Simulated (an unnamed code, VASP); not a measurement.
## Cross-check of LaBi between VASP and the unnamed code

Aim: how closely do two programs agree when they are given the same cell, functional and k mesh? The cell comes out of the VASP series on this material, whose earlier steps may have relaxed, scaled or displaced it; both programs get it as it stands.

Main program and level: unnamed code; plane waves, with VASP 6.6.1 beside it; relaxation of cell and atoms at PBEsol with D3(BJ).

### 1. Set-up

It takes space group Fm-3m (No. 225, cubic). Conventional cell: a = 6.459 Å, b = 6.459 Å, c = 6.459 Å, α = 90.00°, β = 90.00°, γ = 90.00°. Bi has 6 La at 3.23 Å nearest. La has 6 Bi at 3.23 Å nearest. Farther neighbours are not listed.

Structure file:

```cif
data_structure
_symmetry_space_group_name_H-M 'Fm-3m'
_symmetry_Int_Tables_number 225
_cell_length_a 6.4592
_cell_length_b 6.4592
_cell_length_c 6.4592
_cell_angle_alpha 90.000
_cell_angle_beta 90.000
_cell_angle_gamma 90.000
_cell_volume 269.48
loop_
_atom_site_label
_atom_site_type_symbol
_atom_site_symmetry_multiplicity
_atom_site_Wyckoff_symbol
_atom_site_fract_x
_atom_site_fract_y
_atom_site_fract_z
_atom_site_occupancy
Bi1 Bi 4 b 0.50000 0.00000 0.00000 1
La1 La 4 a 0.00000 0.00000 0.00000 1
```

### 2. VASP: relaxation of cell and atoms, PBEsol with D3(BJ)

The relaxed volume is the usual yardstick between codes: its relative difference is about their pressure difference at one cell divided by the bulk modulus.

Lines of VASP's logs that name or quote its potential files are left out.

File INCAR:

```
SYSTEM = LaBi
PREC = Accurate
ENCUT = 450
EDIFF = 1E-06
NELM = 100
ISMEAR = 1
SIGMA = 0.15
LREAL = .FALSE.
ALGO = Normal
GGA = PS
IVDW = 12
NBANDS = 19
LORBIT = 11
LWAVE = .FALSE.
LCHARG = .FALSE.
KPAR = 2
IBRION = 2
NSW = 50
ISIF = 3
EDIFFG = -0.01
```

File POSCAR:

```
LaBi
1.0
    0.0000000000      3.2295773885      3.2295773885
    3.2295773885      0.0000000000      3.2295773885
    3.2295773885      3.2295773885      0.0000000000
Bi La
1 1
Direct
    0.5000000000      0.5000000000      0.5000000000
    0.0000000000      0.0000000000      0.0000000000
```

File KPOINTS:

```
Automatic mesh
0
Gamma
12 12 12
0 0 0
```

PAW data sets: Bi_d and La (PBE family, release 64).

Launch:

```bash
$ mpirun -np 2 vasp_std
```

Numbers of over 12 decimals in the logs are rounded to 6 here.

Output:

```text
[banner, memory and clock lines left out]
running    2 mpi-ranks, on    1 nodes
 distrk:  each k-point on    1 cores,    2 groups
 distr:  one band on    1 cores,    1 groups

 POSCAR found type information on POSCAR BiLa
 POSCAR found :  2 types and       2 ions
|                                                                             |
|               ----> ADVICE to this user running VASP <----                  |
|                                                                             |
|     You enforced a specific xc type in the INCAR file but a different       |
|     [... a line on the potential file left out ...]
|     I HOPE YOU KNOW WHAT YOU ARE DOING!                                     |
|                                                                             |

 LDA part: xc-table for (Slater+PW92), standard interpolation
 POSCAR, INCAR and KPOINTS ok, starting setup
 FFT: planning ... GRIDC
 FFT: planning ... GRID_SOFT
 FFT: planning ... GRID
 WAVECAR not read
 entering main loop
       N       E                     dE             d eps       ncg     rms          rms(c)
DAV:   1     0.261139032198E+03    0.26114E+03   -0.10527E+04  2784   0.174E+03
DAV:   2     0.180677516201E+02   -0.24307E+03   -0.23600E+03  3368   0.350E+02
DAV:   3    -0.999581871492E+01   -0.28064E+02   -0.27243E+02  3533   0.158E+02
DAV:   4    -0.117700531103E+02   -0.17742E+01   -0.16991E+01  5183   0.350E+01
DAV:   5    -0.118354367386E+02   -0.65384E-01   -0.65356E-01  4045   0.509E+00    0.292E+00
DAV:   6    -0.117780561044E+02    0.57381E-01   -0.11700E-01  5416   0.300E+00    0.167E+00
DAV:   7    -0.117530534313E+02    0.25003E-01   -0.66158E-02  4368   0.270E+00    0.350E-01
DAV:   8    -0.117542318491E+02   -0.11784E-02   -0.40996E-03  4776   0.439E-01    0.195E-01
DAV:   9    -0.117550731910E+02   -0.84134E-03   -0.30373E-03  4216   0.361E-01    0.544E-02
DAV:  10    -0.117552517652E+02   -0.17857E-03   -0.61451E-04  5312   0.127E-01    0.428E-02
DAV:  11    -0.117553470890E+02   -0.95324E-04   -0.37571E-04  3904   0.938E-02    0.133E-02
DAV:  12    -0.117553632429E+02   -0.16154E-04   -0.11973E-04  5352   0.465E-02    0.642E-03
DAV:  13    -0.117553638452E+02   -0.60229E-06   -0.62088E-06  4288   0.125E-02
   1 F= -.12792889E+02 E0= -.12792956E+02  d E =-.127929E+02
 curvature:   0.00 expect dE= 0.000E+00 dE for cont linesearch  0.000E+00
 trial: gam= 0.00000 g(F)=  0.288E-59 g(S)=  0.269E-06 ort = 0.000E+00 (trialstep = 0.100E+01)
 search vector abs. value=  0.269E-06
 reached required accuracy - stopping structural energy minimisation
```

OUTCAR, selected parts (step 2):

```text
ion  position               nearest neighbor table
   1  0.500  0.500  0.500-   2 3.23   2 3.23   2 3.23   2 3.23   2 3.23   2 3.23
   2  0.000  0.000  0.000-   1 3.23   1 3.23   1 3.23   1 3.23   1 3.23   1 3.23

  LATTYP: Found a face centered cubic cell.
 ALAT       =     6.4591547770

 Subroutine GETGRP returns: Found 48 space group operations
 (whereof 48 operations were pure point group operations)

The static configuration has the point symmetry O_h .

 Found     72 irreducible k-points:

   k-points           NKPTS =     72   k-points in BZ     NKDIM =     72   number of bands    NBANDS=     19

   dimension x,y,z NGX =    32 NGY =   32 NGZ =   32
   dimension x,y,z NGXF=    64 NGYF=   64 NGZF=   64

   ENCUT  =  450.0 eV  33.07 Ry    5.75 a.u.   7.90  7.90  7.90*2*pi/ulx,y,z

   NELECT =      26.0000    total number of electrons

 k-points in reciprocal lattice and weights: Automatic mesh
   0.00000000  0.00000000  0.00000000       0.001
   0.08333333  0.00000000  0.00000000       0.005
   0.16666667  0.00000000  0.00000000       0.005
   0.25000000  0.00000000  0.00000000       0.005
   0.33333333  0.00000000  0.00000000       0.005
   0.41666667  0.00000000  0.00000000       0.005
   0.50000000  0.00000000  0.00000000       0.002
   0.08333333  0.08333333  0.00000000       0.003
   0.16666667  0.08333333  0.00000000       0.014
[...]
-0.33333333  0.50000000  0.16666667       0.007
  -0.25000000  0.50000000  0.25000000       0.003

 average (electrostatic) potential at core
       1-102.2152       2 -96.6064

 E-fermi :   7.3325

 k-point     1 :       0.0000    0.0000    0.0000
  band No.  band energies     occupation
    ...
      6     -14.3267      2.00000
      7      -8.8932      2.00000
      8      -8.8932      2.00000
      9      -8.8932      2.00000
     10      -3.3407      2.00000
     11       7.5956     -0.03249
     12       7.5956     -0.03249
     13       7.5956     -0.03249
     14       8.4958     -0.00000
     15       8.4958     -0.00000
    ...

 k-point     2 :       0.0833    0.0000    0.0000
  band No.  band energies     occupation
    ...
      9      -8.8899      2.00000
     10      -3.2643      2.00000
     11       7.0727      2.03434
     12       7.3122      1.22643
     13       7.3122      1.22643
     14       8.5453     -0.00000
     15       8.5910     -0.00000
     16       8.5910     -0.00000
     17       9.3367     -0.00000
     18       9.4742     -0.00000
    ...

 k-point     3 :       0.1667    0.0000    0.0000
  band No.  band energies     occupation
    ...
      9      -8.8808      2.00000
     10      -3.0536      2.00000
     11       6.1428      2.00000
     12       6.7787      2.00000
     13       6.7787      2.00000
     14       8.5613     -0.00000
     15       8.7954     -0.00000
     16       8.7954     -0.00000
     17       9.4847     -0.00000
     18       9.5580     -0.00000
    ...

 Edisp (eV)   -1.03752

  Total       0.00193     0.00193     0.00193     0.00000    -0.00000     0.00000
  in kB       0.04587     0.04587     0.04587     0.00000    -0.00000     0.00000
  external pressure =        0.05 kB  Pullay stress =        0.00 kB

  energy-cutoff  :      450.00
  volume of cell :       67.37
      direct lattice vectors                 reciprocal lattice vectors
     0.000000000  3.229577389  3.229577389    -0.154819018  0.154819018  0.154819018
     3.229577389  0.000000000  3.229577389     0.154819018 -0.154819018  0.154819018
     3.229577389  3.229577389  0.000000000     0.154819018  0.154819018 -0.154819018

 POSITION                                       TOTAL-FORCE (eV/Angst)
 -----------------------------------------------------------------------------------
      3.22958      3.22958      3.22958        -0.000000     -0.000000     -0.000000
      0.00000      0.00000      0.00000         0.000000      0.000000      0.000000
 -----------------------------------------------------------------------------------
    total drift:                                0.000000     -0.000000      0.000000

  FREE ENERGIE OF THE ION-ELECTRON SYSTEM (eV)
  ---------------------------------------------------
  free  energy   TOTEN  =       -12.7928887930 eV

  energy  without entropy=      -12.7930896192  energy(sigma->0) =      -12.79295574

 reached required accuracy - stopping structural energy minimisation

 total charge
# of ion       s       p       d       f       tot
--------------------------------------------------
    1        1.435   1.753   9.883   0.000  13.071
    2        2.031   5.630   0.740   0.123   8.523
--------------------------------------------------
tot          3.466   7.383  10.622   0.123  21.594

[... 3 further parts left out ...]
```

CONTCAR:

```
LaBi
   1.00000000000000
     0.0000000000000000    3.2295773885000001    3.2295773885000001
     3.2295773885000001    0.0000000000000000    3.2295773885000001
     3.2295773885000001    3.2295773885000001    0.0000000000000000
  Bi              La
     1     1
Direct
     0.5000000000000000    0.5000000000000000    0.5000000000000000
     0.0000000000000000    0.0000000000000000    0.0000000000000000
```

Dispersion corrections of this kind ignore metallic screening and tend to overbind metals.

### 3. The unnamed code: relaxation of cell and atoms, PBEsol with D3(BJ)

The unnamed code runs on its default PAW (the set named soft_2) files.

The same cell, functional, mesh and smearing now go to the unnamed code, which takes its cutoff from its data sets.

File input.yaml:

```yaml
crystal:
  lattice:
    - [0.0, 3.2295773885, 3.2295773885]
    - [3.2295773885, 0.0, 3.2295773885]
    - [3.2295773885, 3.2295773885, 0.0]
  atoms:
    - { symbol: Bi, position: [0.5, 0.5, 0.5] }
    - { symbol: La, position: [0.0, 0.0, 0.0] }
hamiltonian:
  xc: pbesol
  pseudopotentials: { kind: paw }
  dispersion: d3bj
kpoints:
  mp_grid: { grid: [12, 12, 12] }
scf:
  occupations: { method: methfessel_paxton, width: 0.15 }
relax:
  f_tol: 0.01
  max_steps: 60
  cell: { stress_tol: 0.05 }
output:
  forces: true
  stress: true
```

Launch:

```bash
$ dft run input.yaml --threads 4 --pin off --max-ram 9216MiB --backend cpu --events-out ev --progress --plain --runs-dir out
```

Output:

```text
Engine: dft, aarch64-unknown-linux-gnu
Pseudopotentials: kind: paw
Pseudopotential: Bi, paw, valence charge 15, recommended cutoff 420 eV (normal), Bi.paw
Pseudopotential: La, paw, valence charge 11, recommended cutoff 420 eV (normal), La.paw
Functional definition: PBEsol
  exchange = pbesol_x
  correlation = pbesol_c
Crystal: 2 atoms, lattice volume = 67.370 Å³
Basis set: ecut = 420 eV, 1363 PW (Γ), exchange–correlation on 64×64×64 points (8 copies of the dense FFT grid, shifted against one another)
Bands: 17, of which v1, the nominal top of the filled ones, is band 13 counted from 1 (12 counted from 0)
Symmetry: 48 space group operations
Space group: Fm-3m (ITA 225), of the structure as read, at distance tolerance 4.1e-5 Å
k-points: 72 of 1728
Non-local potential: Bi, projectors of the file, l = 0: 2, l = 1: 2, l = 2: 2, l = 3: 2
Non-local potential: La, projectors of the file, l = 0: 3, l = 1: 2, l = 2: 2, l = 3: 3
PAW form: soft (Blöchl's): semilocal exchange-correlation on the pseudo side does not see the compensation charge
PAW frozen core: Bi, regenerated for the run's functional, and the local potential with it (the file was generated under x = pbe(κ = 0.804, μ = 0.219515), c = pbe(β = 0.066725))
PAW frozen core: La, regenerated for the run's functional, and the local potential with it (the file was generated under x = pbe(κ = 0.804, μ = 0.219515), c = pbe(β = 0.066725))
PAW one-centre angular grid: Bi, 590 points (default); XC on 64 Gauss nodes
PAW one-centre angular grid: La, 590 points (default); XC on 64 Gauss nodes
Initial density: superposition of atomic densities (neutral atoms: chi_scale 0, normalization atom), corrected by the library's trained network
Initial wavefunctions: pseudopotential atomic-orbital guess
Functional: x = pbesol(κ = 0.804, μ = 0.123457), c = pbesol(β = 0.046)
SCF iter   1: F=—  HF=-18406.417001 eV  |F-HF|=—  |Δ(HF+E_count)|=         —  Δρ=2.10e-3  dr2=5.27e-3  ethr=1.77e-3  ⟨swp⟩=4.1  Hψ=5115  notcnv=0
preconditioner: auto → Kerker (q_TF=auto, 2.328 Å⁻¹)  [metal: Δε(μ)=0.078 eV  Ē_g=16.165 eV  σ=0.150 eV  W_gap=0.41  n_scr=14 (ndim 8)  ℏωp=22.2 eV  f_vac=0.000  D(μ)=0.27/eV (n_scr^D=0)]
SCF iter   2: F=—  HF=-18406.416459 eV  |F-HF|=—  |Δ(HF+E_count)|=   5.42e-4  S|Δr|=    0.00e0  Δρ=1.22e-3  dr2=1.78e-3  ethr=2.03e-5  ⟨swp⟩=2.0  Hψ=2732  notcnv=0
SCF iter   3: F=—  HF=-18406.416025 eV  |F-HF|=—  |Δ(HF+E_count)|=   4.34e-4  S|Δr|=    0.00e0  Δρ=3.62e-4  dr2=1.57e-4  ethr=6.83e-6  ⟨swp⟩=2.7  Hψ=2061  notcnv=0
SCF iter   4: F=—  HF=-18406.415993 eV  |F-HF|=—  |Δ(HF+E_count)|=   3.14e-5  S|Δr|=    0.00e0  Δρ=1.19e-4  dr2=1.64e-5  ethr=6.03e-7  ⟨swp⟩=2.9  Hψ=2167  notcnv=0
SCF iter   5: F=—  HF=-18406.415988 eV  |F-HF|=—  |Δ(HF+E_count)|=   5.51e-6  S|Δr|=    0.00e0  Δρ=3.81e-5  dr2=1.13e-6  ethr=6.32e-8  ⟨swp⟩=2.6  Hψ=1936  notcnv=0
SCF iter   6: F=-18406.415988 eV  HF=-18406.415988 eV  |F-HF|=2.90e-8  |Δ(HF+E_count)|=   4.65e-7  S|Δr|=    0.00e0  Δρ=9.31e-6  dr2=5.42e-8  ethr=3.85e-10  ⟨swp⟩=3.9  Hψ=5816  notcnv=0
SCF 1 converged in 6 iterations: F = -18406.415988 eV  dr2 = 5.42e-8
  greatest PAW one-centre occupation: 0.986 electrons in one spin orbital (limit 2), on the Bi atom at site 0 (counted from 0), in its partial waves of l = 2
relax step   1: F+E_penalty+E_count = -18406.41598819 eV  Δ(F+E_penalty+E_count) = +0.000e0 eV  max|allowed force component| = 2.501e-28 eV/Å  Δτ_max = 0.0000 Å  P = +0.070 GPa  Ω = 67.370 Å³  (6 SCF iters, dr2 threshold 1.00e-7 eV, accepted)
[...]
relax step   2: F+E_penalty+E_count = -18406.41598492 eV  Δ(F+E_penalty+E_count) = +3.267e-6 eV  max|allowed force component| = 2.482e-28 eV/Å  Δτ_max = 0.0000 Å  P = -0.052 GPa  Ω = 67.512 Å³  energy of the carried Pulay correction = -1.144e-5 eV  (4 SCF iters, dr2 threshold 1.24e-8 eV, accepted)
[...]
relax step   3: F+E_penalty+E_count = -18406.41599946 eV  Δ(F+E_penalty+E_count) = -1.454e-5 eV  max|allowed force component| = 3.445e-29 eV/Å  Δτ_max = 0.0000 Å  P = -0.000 GPa  Ω = 67.452 Å³  energy of the carried Pulay correction = -6.596e-6 eV  (4 SCF iters, dr2 threshold 6.66e-9 eV, accepted)
[...]
relax step   4: F+E_penalty+E_count = -18406.41600745 eV  Δ(F+E_penalty+E_count) = -7.994e-6 eV  max|allowed force component| = 3.247e-29 eV/Å  Δτ_max = 0.0000 Å  P = -0.000 GPa  Ω = 67.452 Å³  stress off target by 1.91e-4 GPa  SCF on the basis re-selected at this cell (its energy is not comparable with the rows above)  (4 SCF iters)
basis re-selected at this cell: Δ(F+E_penalty+E_count) = -7.994e-6 eV, ΔP = -0.000 GPa vs the last step (what re-selecting the basis moved, of the pressure what is left beyond the Pulay correction that the steps carried, after the strain that the cell walked since its last selection, with what the two solves' SCF thresholds leave and, on support functions, any second-order correction that the steps lacked; it is no m [...]
SCF converged after 4 iterations
Stability not checked: this state was not tested for a lower state beside it, because cold or Methfessel-Paxton smearing, or corrected tetrahedra, fill the levels in a way that the test cannot read (fill_not_monotonic; see scf.lower_state_search)
Free energy (F): -18406.416007 eV
Harris-Foulkes:  -18406.416007 eV  (|F-HF|=3.64e-12)
Internal energy: -18406.416276 eV  (E = F + TS)
E sigma→0 (E₀):  -18406.416075 eV
Entropy (-TS):   0.000268 eV (0.134 meV/atom)
Fermi energy:    10.804462 eV
Step filling:    the computed levels leave a gap of 0.0778 eV = 0.5 smearing widths at the electron count; against every level under it full and every level over it empty, smearing changes F+E_penalty+E_count by +0.135 meV and its σ→0 estimate by +0.068 meV
--- Per-component energies (eV) ---
  E_band       = -128.554204
  E_kinetic    = 498.157325
  E_local      = -1889.878238  (includes V_loc(G=0)·N_el)
  E_nonlocal   = 656.646224
  E_hartree    = 625.760155
  E_xc         = -288.881142
  E_vxc        = -291.998023  (∫ρ·V_xc dr)
  E_paw        = -15839.200400  (= ΣΔE_a)
  E_vpaw       = -353.001271  (= ΣTr[D̂ρ^β])
  E_aug_tail   = -0.000483  (compensation charges beyond the density's cutoff)
  E_ewald      = -2168.242364
  E_disp       = -1.036616  (pairwise vdW)
  E_core_change = 0.259262  (= ΣΔE_core)
  E_smearing   = 0.000268  (= −TS)
  E_closure    = 0.000000  (closes the sum)
  Σ components = -18406.416007   (vs F -18406.416007, Δ=0.00e0)
--- Forces (eV/Å), atoms counted from 1 ---
  atom   1  Bi     0.00000000    -0.00000000     0.00000000
  atom   2  La    -0.00000000     0.00000000    -0.00000000
  max |Σ_I F_I| component: 6.13e-29 eV/Å
--- Stress (GPa, compression-positive) ---
       -0.000191      -0.000000      -0.000000
       -0.000000      -0.000191      -0.000000
       -0.000000      -0.000000      -0.000191
  P = ⅓ Tr σ = -0.0002 GPa (-0.002 kbar)
--- Relaxed structure (3 steps of the walk, 3 accepted, 1 SCFs on fresh bases) ---
  F+E_penalty+E_count = -18406.41600745 eV   max|allowed force component| = 3.247e-29 eV/Å   (the final SCF, on the basis selected at the relaxed cell)
  cell:  # Å, volume = 67.4517 Å³
    - [0, 3.230882, 3.230882]
    - [3.230882, 0, 3.230882]
    - [3.230882, 3.230882, 0]
  atoms:
    - { symbol: Bi, position: [0.5, 0.5, 0.5] }
    - { symbol: La, position: [0, 0, 0] }
```

The job ended after 4.5 s (4 threads of Arm Neoverse V2, shared host; peak memory 0.44 GiB; 16 s of CPU time).

### 4. Differences

Known differences besides the PAW data sets themselves: both relaxations stop at a tolerance, which leaves soft axes loose, and VASP keeps its plane-wave basis; the cutoff is 420 eV in the unnamed code and 450 eV in VASP; the unnamed code makes its cores anew for this functional, VASP keeps those of its PBE data sets; VASP leaves aspherical gradient terms in its spheres out (LASPH is not set), the unnamed code keeps them; the unnamed code adds a Pulay correction to the stress that steers its cell, VASP none. Total energies have different zeros and are not compared.

Both answers:

| quantity | unnamed code | VASP | difference |
| --- | --- | --- | --- |
| volume (Å³) | 67.45 | 67.37 | +0.12 % |
| edge a after relaxation, in the typed setting (Å) | 4.569 | 4.567 | +0.04 % |

The walks stopped with 0.00 GPa left in the unnamed code and 0.00 GPa in VASP; each walk ends within a tolerance, so the volume difference is uncertain by about these residues over the bulk modulus, most in soft cells.

### 5. Outcome

```json
{
 "difference in volume (relaxation of cell and atoms, PBEsol with D3(BJ))": "0.12 %"
}
```

What this shows: The difference in volume is 0.12 % (relaxation of cell and atoms, PBEsol with D3(BJ)), within the 1.2 % picked in this series as the mark of a large difference, as far as the stopping tolerances let one tell. Differences of this kind measure data sets and numerical settings, not the functional's error against experiment.

[Lines on the potential files, build, host, timing and source positions are cut from VASP's logs without a mark.]

[Logs are printed without paths, hosts, clocks, repeated set-up lines and the standing remarks that a program may print on its own settings, such as how far it seeks lower states.]

[Hosts, paths, dates, database ids (printed as entryN), source tags and the programs' standing remarks are cut or masked in the printed files.]
